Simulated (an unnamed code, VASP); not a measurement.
**MoRu7 (Ru0.84Mo0.16, hexagonal close-packed): VASP beside the unnamed code**

Aim: how closely do two programs agree when they are given the same cell, functional and k mesh? The cell is invented: As first built, before any earlier steps moved the atoms or strained the cell (in the runner's words): 2x2x1 conventional cells of the Ru type (8 atoms: 1 Mo, 7 Ru); Ru/Mo share their sites, the best of 600 random draws by like-pair counts in two shells; start lattice of Ru; atoms moved at random by 0.02 A. It may not be a known or stable phase. The two relaxations start from unlike cells of this crystal (the structure described is the unnamed code's start), so only their ends are compared.

Calculated with the unnamed code; plane waves, with VASP 6.6.1 beside it; LDA.

**1. The structure**

Symmetry: P1, No. 1, triclinic system. The conventional cell has a = 4.282 Å, b = 5.412 Å, c = 5.412 Å, α = 120.00°, β = 90.00°, γ = 90.00°. Nearest to Mo lie 12 Ru at 2.63 to 2.73 Å. Ru has 10 Ru at 2.61 to 2.73 Å and 2 Mo at 2.70 to 2.71 Å nearest. Ru has 10 Ru at 2.61 to 2.73 Å and 2 Mo at 2.63 to 2.69 Å nearest. Ru has 10 Ru at 2.62 to 2.73 Å and 2 Mo at 2.64 to 2.67 Å nearest. Ru has 10 Ru at 2.63 to 2.72 Å and 2 Mo at 2.69 to 2.72 Å nearest. Nearest to Ru lie 12 Ru at 2.64 to 2.73 Å. It derives from Ru. Farther neighbours are not listed.

**2. VASP: relaxation of cell and atoms, LDA**

The relaxed volume is the usual yardstick between codes: in a stiff, nearly cubic crystal its relative difference is about their pressure difference at one cell divided by the bulk modulus.

Lines of VASP's logs that name or quote its potential files are left out.

INCAR

```
SYSTEM = MoRu7
PREC = Accurate
ENCUT = 500
EDIFF = 1E-07
NELM = 120
ISMEAR = 1
SIGMA = 0.15
LREAL = .FALSE.
ALGO = Normal
GGA = CA
NBANDS = 69
LASPH = .TRUE.
LORBIT = 11
LWAVE = .FALSE.
LCHARG = .FALSE.
ISIF = 3
IBRION = 2
NSW = 80
EDIFFG = -0.005
GGA_COMPAT = .FALSE.
NELMIN = 4
KPAR = 2
```

POSCAR

```
MoRu7
1.0
    5.3801475487     -0.0000810467     -0.0000382787
   -2.6901459662      4.6597539419     -0.0000030015
   -0.0000299953     -0.0000196332      4.2598680152
Mo Ru
1 7
Direct
    0.1681488391      0.8331483905      0.2494023629
    0.1624894175      0.3303347325      0.2494018933
    0.3367783744      0.1705778529      0.7495251209
    0.3367788056      0.6642838495      0.7494498399
    0.6708541600      0.3304101044      0.2494629676
    0.8346394040      0.1663987035      0.7495085742
    0.6708572260      0.8386240340      0.2494807843
    0.8306484242      0.6644043757      0.7494245910
```

KPOINTS

```
Automatic mesh
0
Gamma
5 5 6
0 0 0
```

Potentials, in the order of the species: Mo_sv and Ru_pv (LDA family, release 64).

On the command line:

```sh
$ mpirun -np 2 vasp_std
```

Numbers of over 12 decimals in the logs are rounded to 6 here.

Log:

```text
[banner, memory and clock lines left out]
running    2 mpi-ranks, on    1 nodes
 distrk:  each k-point on    1 cores,    2 groups
 distr:  one band on    1 cores,    1 groups

 POSCAR found type information on POSCAR MoRu
 POSCAR found :  2 types and       8 ions
 LDA part: xc-table for (Slater(with rela. corr.)+CA(PZ))
 , standard interpolation
 POSCAR, INCAR and KPOINTS ok, starting setup
 FFT: planning ... GRIDC
 FFT: planning ... GRID_SOFT
 FFT: planning ... GRID
 WAVECAR not read
 entering main loop
       N       E                     dE             d eps       ncg     rms          rms(c)
DAV:   1     0.147195120977E+04    0.14720E+04   -0.65146E+04 10600   0.176E+03
DAV:   2    -0.304877569485E+02   -0.15024E+04   -0.14537E+04 10927   0.575E+02
DAV:   3    -0.915945042444E+02   -0.61107E+02   -0.57204E+02 12154   0.118E+02
DAV:   4    -0.930298063944E+02   -0.14353E+01   -0.14188E+01 11688   0.152E+01
DAV:   5    -0.930662446396E+02   -0.36438E-01   -0.36426E-01 12993   0.223E+00    0.410E+01
DAV:   6    -0.880785582274E+02    0.49877E+01   -0.15957E+01 10884   0.221E+01    0.124E+01
DAV:   7    -0.892829746536E+02   -0.12044E+01   -0.83358E+00 12180   0.208E+01    0.121E+01
DAV:   8    -0.873439238060E+02    0.19391E+01   -0.38450E+00 11962   0.114E+01    0.315E+00
DAV:   9    -0.872857666502E+02    0.58157E-01   -0.36148E-01 12139   0.343E+00    0.155E+00
DAV:  10    -0.872635321605E+02    0.22234E-01   -0.29397E-02 11553   0.110E+00    0.666E-01
DAV:  11    -0.872610307776E+02    0.25014E-02   -0.42377E-03 12121   0.403E-01    0.152E-01
DAV:  12    -0.872610846660E+02   -0.53888E-04   -0.47845E-04 12426   0.142E-01    0.546E-02
DAV:  13    -0.872610637713E+02    0.20895E-04   -0.10800E-04 11516   0.100E-01    0.272E-02
DAV:  14    -0.872610587546E+02    0.50168E-05   -0.18613E-05 11649   0.333E-02    0.122E-02
DAV:  15    -0.872610597335E+02   -0.97894E-06   -0.58564E-06 12074   0.217E-02    0.978E-03
DAV:  16    -0.872610587737E+02    0.95980E-06   -0.25255E-06 11818   0.162E-02    0.273E-03
DAV:  17    -0.872610587278E+02    0.45869E-07   -0.23224E-07  7859   0.309E-03
   1 F= -.87261059E+02 E0= -.87257109E+02  d E =-.872611E+02
 curvature:   0.00 expect dE= 0.000E+00 dE for cont linesearch  0.000E+00
 trial: gam= 0.00000 g(F)=  0.514E-05 g(S)=  0.236E-04 ort = 0.000E+00 (trialstep = 0.100E+01)
 search vector abs. value=  0.287E-04
 bond charge predicted
       N       E                     dE             d eps       ncg     rms          rms(c)
DAV:   1    -0.872617517906E+02   -0.69302E-03   -0.18944E-02 10687   0.924E-01    0.246E-01
DAV:   2    -0.872611562546E+02    0.59554E-03   -0.28238E-03 11278   0.294E-01    0.921E-02
DAV:   3    -0.872611185833E+02    0.37671E-04   -0.78377E-04 11770   0.152E-01    0.805E-02
DAV:   4    -0.872610381368E+02    0.80447E-04   -0.22028E-04 11768   0.103E-01    0.305E-02
DAV:   5    -0.872610355701E+02    0.25667E-05   -0.18432E-05 11623   0.418E-02    0.226E-02
DAV:   6    -0.872610386445E+02   -0.30744E-05   -0.53017E-06 11041   0.136E-02    0.304E-03
DAV:   7    -0.872610387306E+02   -0.86140E-07   -0.12157E-06 10452   0.846E-03    0.346E-03
DAV:   8    -0.872610386067E+02    0.12391E-06   -0.39283E-07  9168   0.580E-03    0.132E-03
DAV:   9    -0.872610386089E+02   -0.22119E-08   -0.32280E-08  5614   0.121E-03
   2 F= -.87261039E+02 E0= -.87257084E+02  d E =0.201189E-04
 trial-energy change:    0.000020  1 .order    0.000022   -0.000029    0.000074
 step:   0.3096(harm=  0.2811)  dis= 0.00006  next Energy=   -87.261063 (dE=-0.452E-05)
 bond charge predicted
       N       E                     dE             d eps       ncg     rms          rms(c)
DAV:   1    -0.872614034975E+02   -0.36489E-03   -0.90175E-03 10590   0.637E-01    0.171E-01
DAV:   2    -0.872611193162E+02    0.28418E-03   -0.13457E-03 11205   0.203E-01    0.635E-02
DAV:   3    -0.872611013960E+02    0.17920E-04   -0.37077E-04 11702   0.104E-01    0.555E-02
DAV:   4    -0.872610630793E+02    0.38317E-04   -0.10468E-04 11742   0.700E-02    0.208E-02
DAV:   5    -0.872610620235E+02    0.10557E-05   -0.85428E-06 11638   0.283E-02    0.156E-02
DAV:   6    -0.872610634525E+02   -0.14290E-05   -0.24957E-06 11025   0.951E-03    0.210E-03
DAV:   7    -0.872610634994E+02   -0.46839E-07   -0.58070E-07  9805   0.619E-03
   3 F= -.87261063E+02 E0= -.87257112E+02  d E =-.477153E-05
 curvature:  -0.14 expect dE=-0.138E-05 dE for cont linesearch -0.242E-06
 trial: gam= 0.00000 g(F)=  0.338E-05 g(S)=  0.645E-05 ort =-0.704E-05 (trialstep = 0.862E+00)
 search vector abs. value=  0.983E-05
 reached required accuracy - stopping structural energy minimisation
```

Hardware: 2 MPI ranks of Intel Xeon Platinum 8559C (Emerald Rapids), shared host.

OUTCAR, selected parts (step 2):

```text
ion  position               nearest neighbor table
   1  0.168  0.833  0.249-   3 2.65   4 2.65   8 2.65   8 2.65   4 2.65   3 2.65   7 2.69   5 2.69
                             2 2.69   7 2.69   5 2.69   2 2.69
   2  0.162  0.330  0.249-   6 2.62   6 2.62   3 2.64   4 2.64   4 2.64   3 2.64   5 2.65   7 2.65
                             1 2.69   1 2.69   5 2.73   7 2.74
   3  0.337  0.171  0.750-   2 2.64   5 2.64   5 2.64   2 2.64   1 2.65   1 2.65   4 2.66   8 2.66
                             6 2.69   6 2.69   8 2.72   4 2.72
   4  0.337  0.664  0.749-   2 2.64   2 2.64   7 2.64   7 2.64   1 2.65   1 2.65   3 2.66   8 2.66
                             6 2.69   6 2.69   8 2.72   3 2.72
   5  0.671  0.330  0.249-   6 2.62   6 2.62   8 2.64   3 2.64   8 2.64   3 2.64   2 2.65   7 2.65
                             1 2.69   1 2.69   7 2.73   2 2.73
   6  0.835  0.166  0.750-   2 2.62   5 2.62   7 2.62   7 2.62   5 2.62   2 2.62   3 2.69   4 2.69
                             8 2.69   4 2.69   8 2.69   3 2.69
   7  0.671  0.839  0.249-   6 2.62   6 2.62   8 2.64   4 2.64   8 2.64   4 2.64   2 2.65   5 2.65
                             1 2.69   1 2.69   5 2.73   2 2.74
   8  0.831  0.664  0.749-   7 2.64   5 2.64   5 2.64   7 2.64   1 2.65   1 2.65   4 2.66   3 2.66
                             6 2.69   6 2.69   3 2.72   4 2.72

  LATTYP: Found a simple monoclinic cell.
 ALAT       =     5.3805382741
 B/A-ratio  =     0.7917178168
 C/A-ratio  =     1.7319822344
 COS(beta)  =    -0.8660330435

 Subroutine GETGRP returns: Found  1 space group operations
 (whereof  1 operations were pure point group operations)

The static configuration has the point symmetry C_1 .

 Found     76 irreducible k-points:

   k-points           NKPTS =     76   k-points in BZ     NKDIM =     76   number of bands    NBANDS=     69

   dimension x,y,z NGX =    40 NGY =   40 NGZ =   32
   dimension x,y,z NGXF=    80 NGYF=   80 NGZF=   64

   ENCUT  =  500.0 eV  36.75 Ry    6.06 a.u.   9.81  9.81  7.77*2*pi/ulx,y,z

   NELECT =     112.0000    total number of electrons

 k-points in reciprocal lattice and weights: Automatic mesh
   0.00000000  0.00000000  0.00000000       0.007
   0.20000000 -0.00000000  0.00000000       0.013
   0.40000000 -0.00000000  0.00000000       0.013
   0.00000000  0.20000000  0.00000000       0.013
   0.20000000  0.20000000  0.00000000       0.013
   0.40000000  0.20000000  0.00000000       0.013
  -0.40000000  0.20000000  0.00000000       0.013
  -0.20000000  0.20000000 -0.00000000       0.013
   0.00000000  0.40000000  0.00000000       0.013
[...]
-0.40000000  0.40000000  0.50000000       0.013
  -0.20000000  0.40000000  0.50000000       0.013

 average (electrostatic) potential at core
       1 -68.4321       2 -66.8614       3 -66.8120       4 -66.8121       5 -66.8614
       6 -67.0327       7 -66.8613       8 -66.8126

 E-fermi :  13.1479

 k-point     1 :       0.0000    0.0000    0.0000
  band No.  band energies     occupation
    ...
     51      11.8202      2.00000
     52      11.8205      2.00000
     53      12.0871      2.00000
     54      12.0885      2.00000
     55      12.4352      2.00000
     56      14.7071     -0.00000
     57      14.7082     -0.00000
     58      14.7153     -0.00000
     59      14.7749     -0.00000
     60      14.9024     -0.00000
    ...

 k-point     2 :       0.2000   -0.0000    0.0000
  band No.  band energies     occupation
    ...
     52      11.7031      2.00000
     53      11.8365      2.00000
     54      11.8652      2.00000
     55      12.1299      2.00000
     56      12.9437      2.06615
     57      14.3574     -0.00000
     58      14.5599     -0.00000
     59      14.7954     -0.00000
     60      14.8106     -0.00000
     61      14.8132     -0.00000
    ...

 k-point     3 :       0.4000   -0.0000    0.0000
  band No.  band energies     occupation
    ...
     53      11.8851      2.00000
     54      12.1749      2.00000
     55      12.2320      2.00000
     56      12.5290      2.00000
     57      13.1871      0.57416
     58      13.3821     -0.04975
     59      13.5397     -0.00138
     60      14.2280     -0.00000
     61      14.3943     -0.00000
     62      14.9088     -0.00000
    ...

  Total       -0.0122178     -0.0227395     -0.0197341      0.0022623      0.0005425      0.0011170
  in kB       -0.1832600     -0.3410799     -0.2960006      0.0339339      0.0081366      0.0167548
  external PRESSURE =      -0.2734468 kB  Pullay stress =       0.0000000 kB

  energy-cutoff  :      500.00
  volume of cell :      106.82
      direct lattice vectors                 reciprocal lattice vectors
     5.380573449 -0.000051362 -0.000021237     0.185854820  0.107298994  0.000001062
    -2.690333209  4.659982139 -0.000004897     0.000002048  0.214594280  0.000000684
    -0.000016502 -0.000013575  4.260156040     0.000000926  0.000000782  0.234733186

 POSITION                                       TOTAL-FORCE (eV/Angst)
 -----------------------------------------------------------------------------------
     -1.33675      3.88242      1.06253        -0.002297     -0.001569      0.002431
     -0.01439      1.53934      1.06254         0.001789     -0.000287      0.002730
      1.35316      0.79487      3.19302         0.001400      0.000507     -0.003139
      0.02490      3.09558      3.19275        -0.000345      0.003316     -0.000294
      2.72065      1.53964      1.06275        -0.000150     -0.001987      0.000427
      4.04320      0.77538      3.19295         0.002209      0.001223     -0.002503
      1.35339      3.90793      1.06281        -0.001380     -0.000043     -0.000494
      2.68187      3.09604      3.19265        -0.001226     -0.001159      0.000842
 -----------------------------------------------------------------------------------
    total drift:                               -0.000135      0.000007      0.000155

  FREE ENERGIE OF THE ION-ELECTRON SYSTEM (eV)
  ---------------------------------------------------
  free  energy   TOTEN  =       -87.2610634994 eV

  energy  without entropy=      -87.2492087624  energy(sigma->0) =      -87.25711192

 reached required accuracy - stopping structural energy minimisation

 total charge
# of ion       s       p       d       tot
------------------------------------------
    1        2.400   6.228   3.970  12.598
    2        0.425   6.330   6.011  12.766
    3        0.421   6.330   6.009  12.761
    4        0.421   6.330   6.009  12.761
    5        0.425   6.330   6.011  12.766
    6        0.419   6.331   5.969  12.719
    7        0.425   6.330   6.011  12.766
    8        0.421   6.330   6.009  12.761
--------------------------------------------------
tot          5.358  50.541  46.000 101.899

[... 3 further parts left out ...]
```

CONTCAR:

```
MoRu7
   1.00000000000000
     5.3805734490199093   -0.0000513619504286   -0.0000212369849796
    -2.6903332092237884    4.6599821388098297   -0.0000048967005587
    -0.0000165018029940   -0.0000135753550713    4.2601560395266711
  Mo              Ru
     1     7
Direct
     0.1681395252594761    0.8331431793555105    0.2494136987915573
     0.1624963578491986    0.3303340135559178    0.2494149819168878
     0.3367833318074377    0.1705795011020090    0.7495103898001149
     0.3367828842136580    0.6642955987756698    0.7494469476014453
     0.6708487407616732    0.3304033307725498    0.2494665543426927
     0.8346485009061718    0.1664030576801945    0.7494966501051391
     0.6708522313448702    0.8386234586945114    0.2494804126673098
     0.8306430786575074    0.6643999030636443    0.7494264988748629
```

(Continued in part 2 of 2.)

[Lines on the potential files, build, host, timing and source positions are cut from VASP's logs without a mark.]

[Logs are printed without paths, hosts, clocks, repeated set-up lines and the standing remarks that a program may print on its own settings, such as how far it seeks lower states.]

[Hosts, paths, dates, database ids (printed as entryN), source tags and the programs' standing remarks are cut or masked in the printed files.]

[VASP runs that did not converge can be left out without a line of their own.]
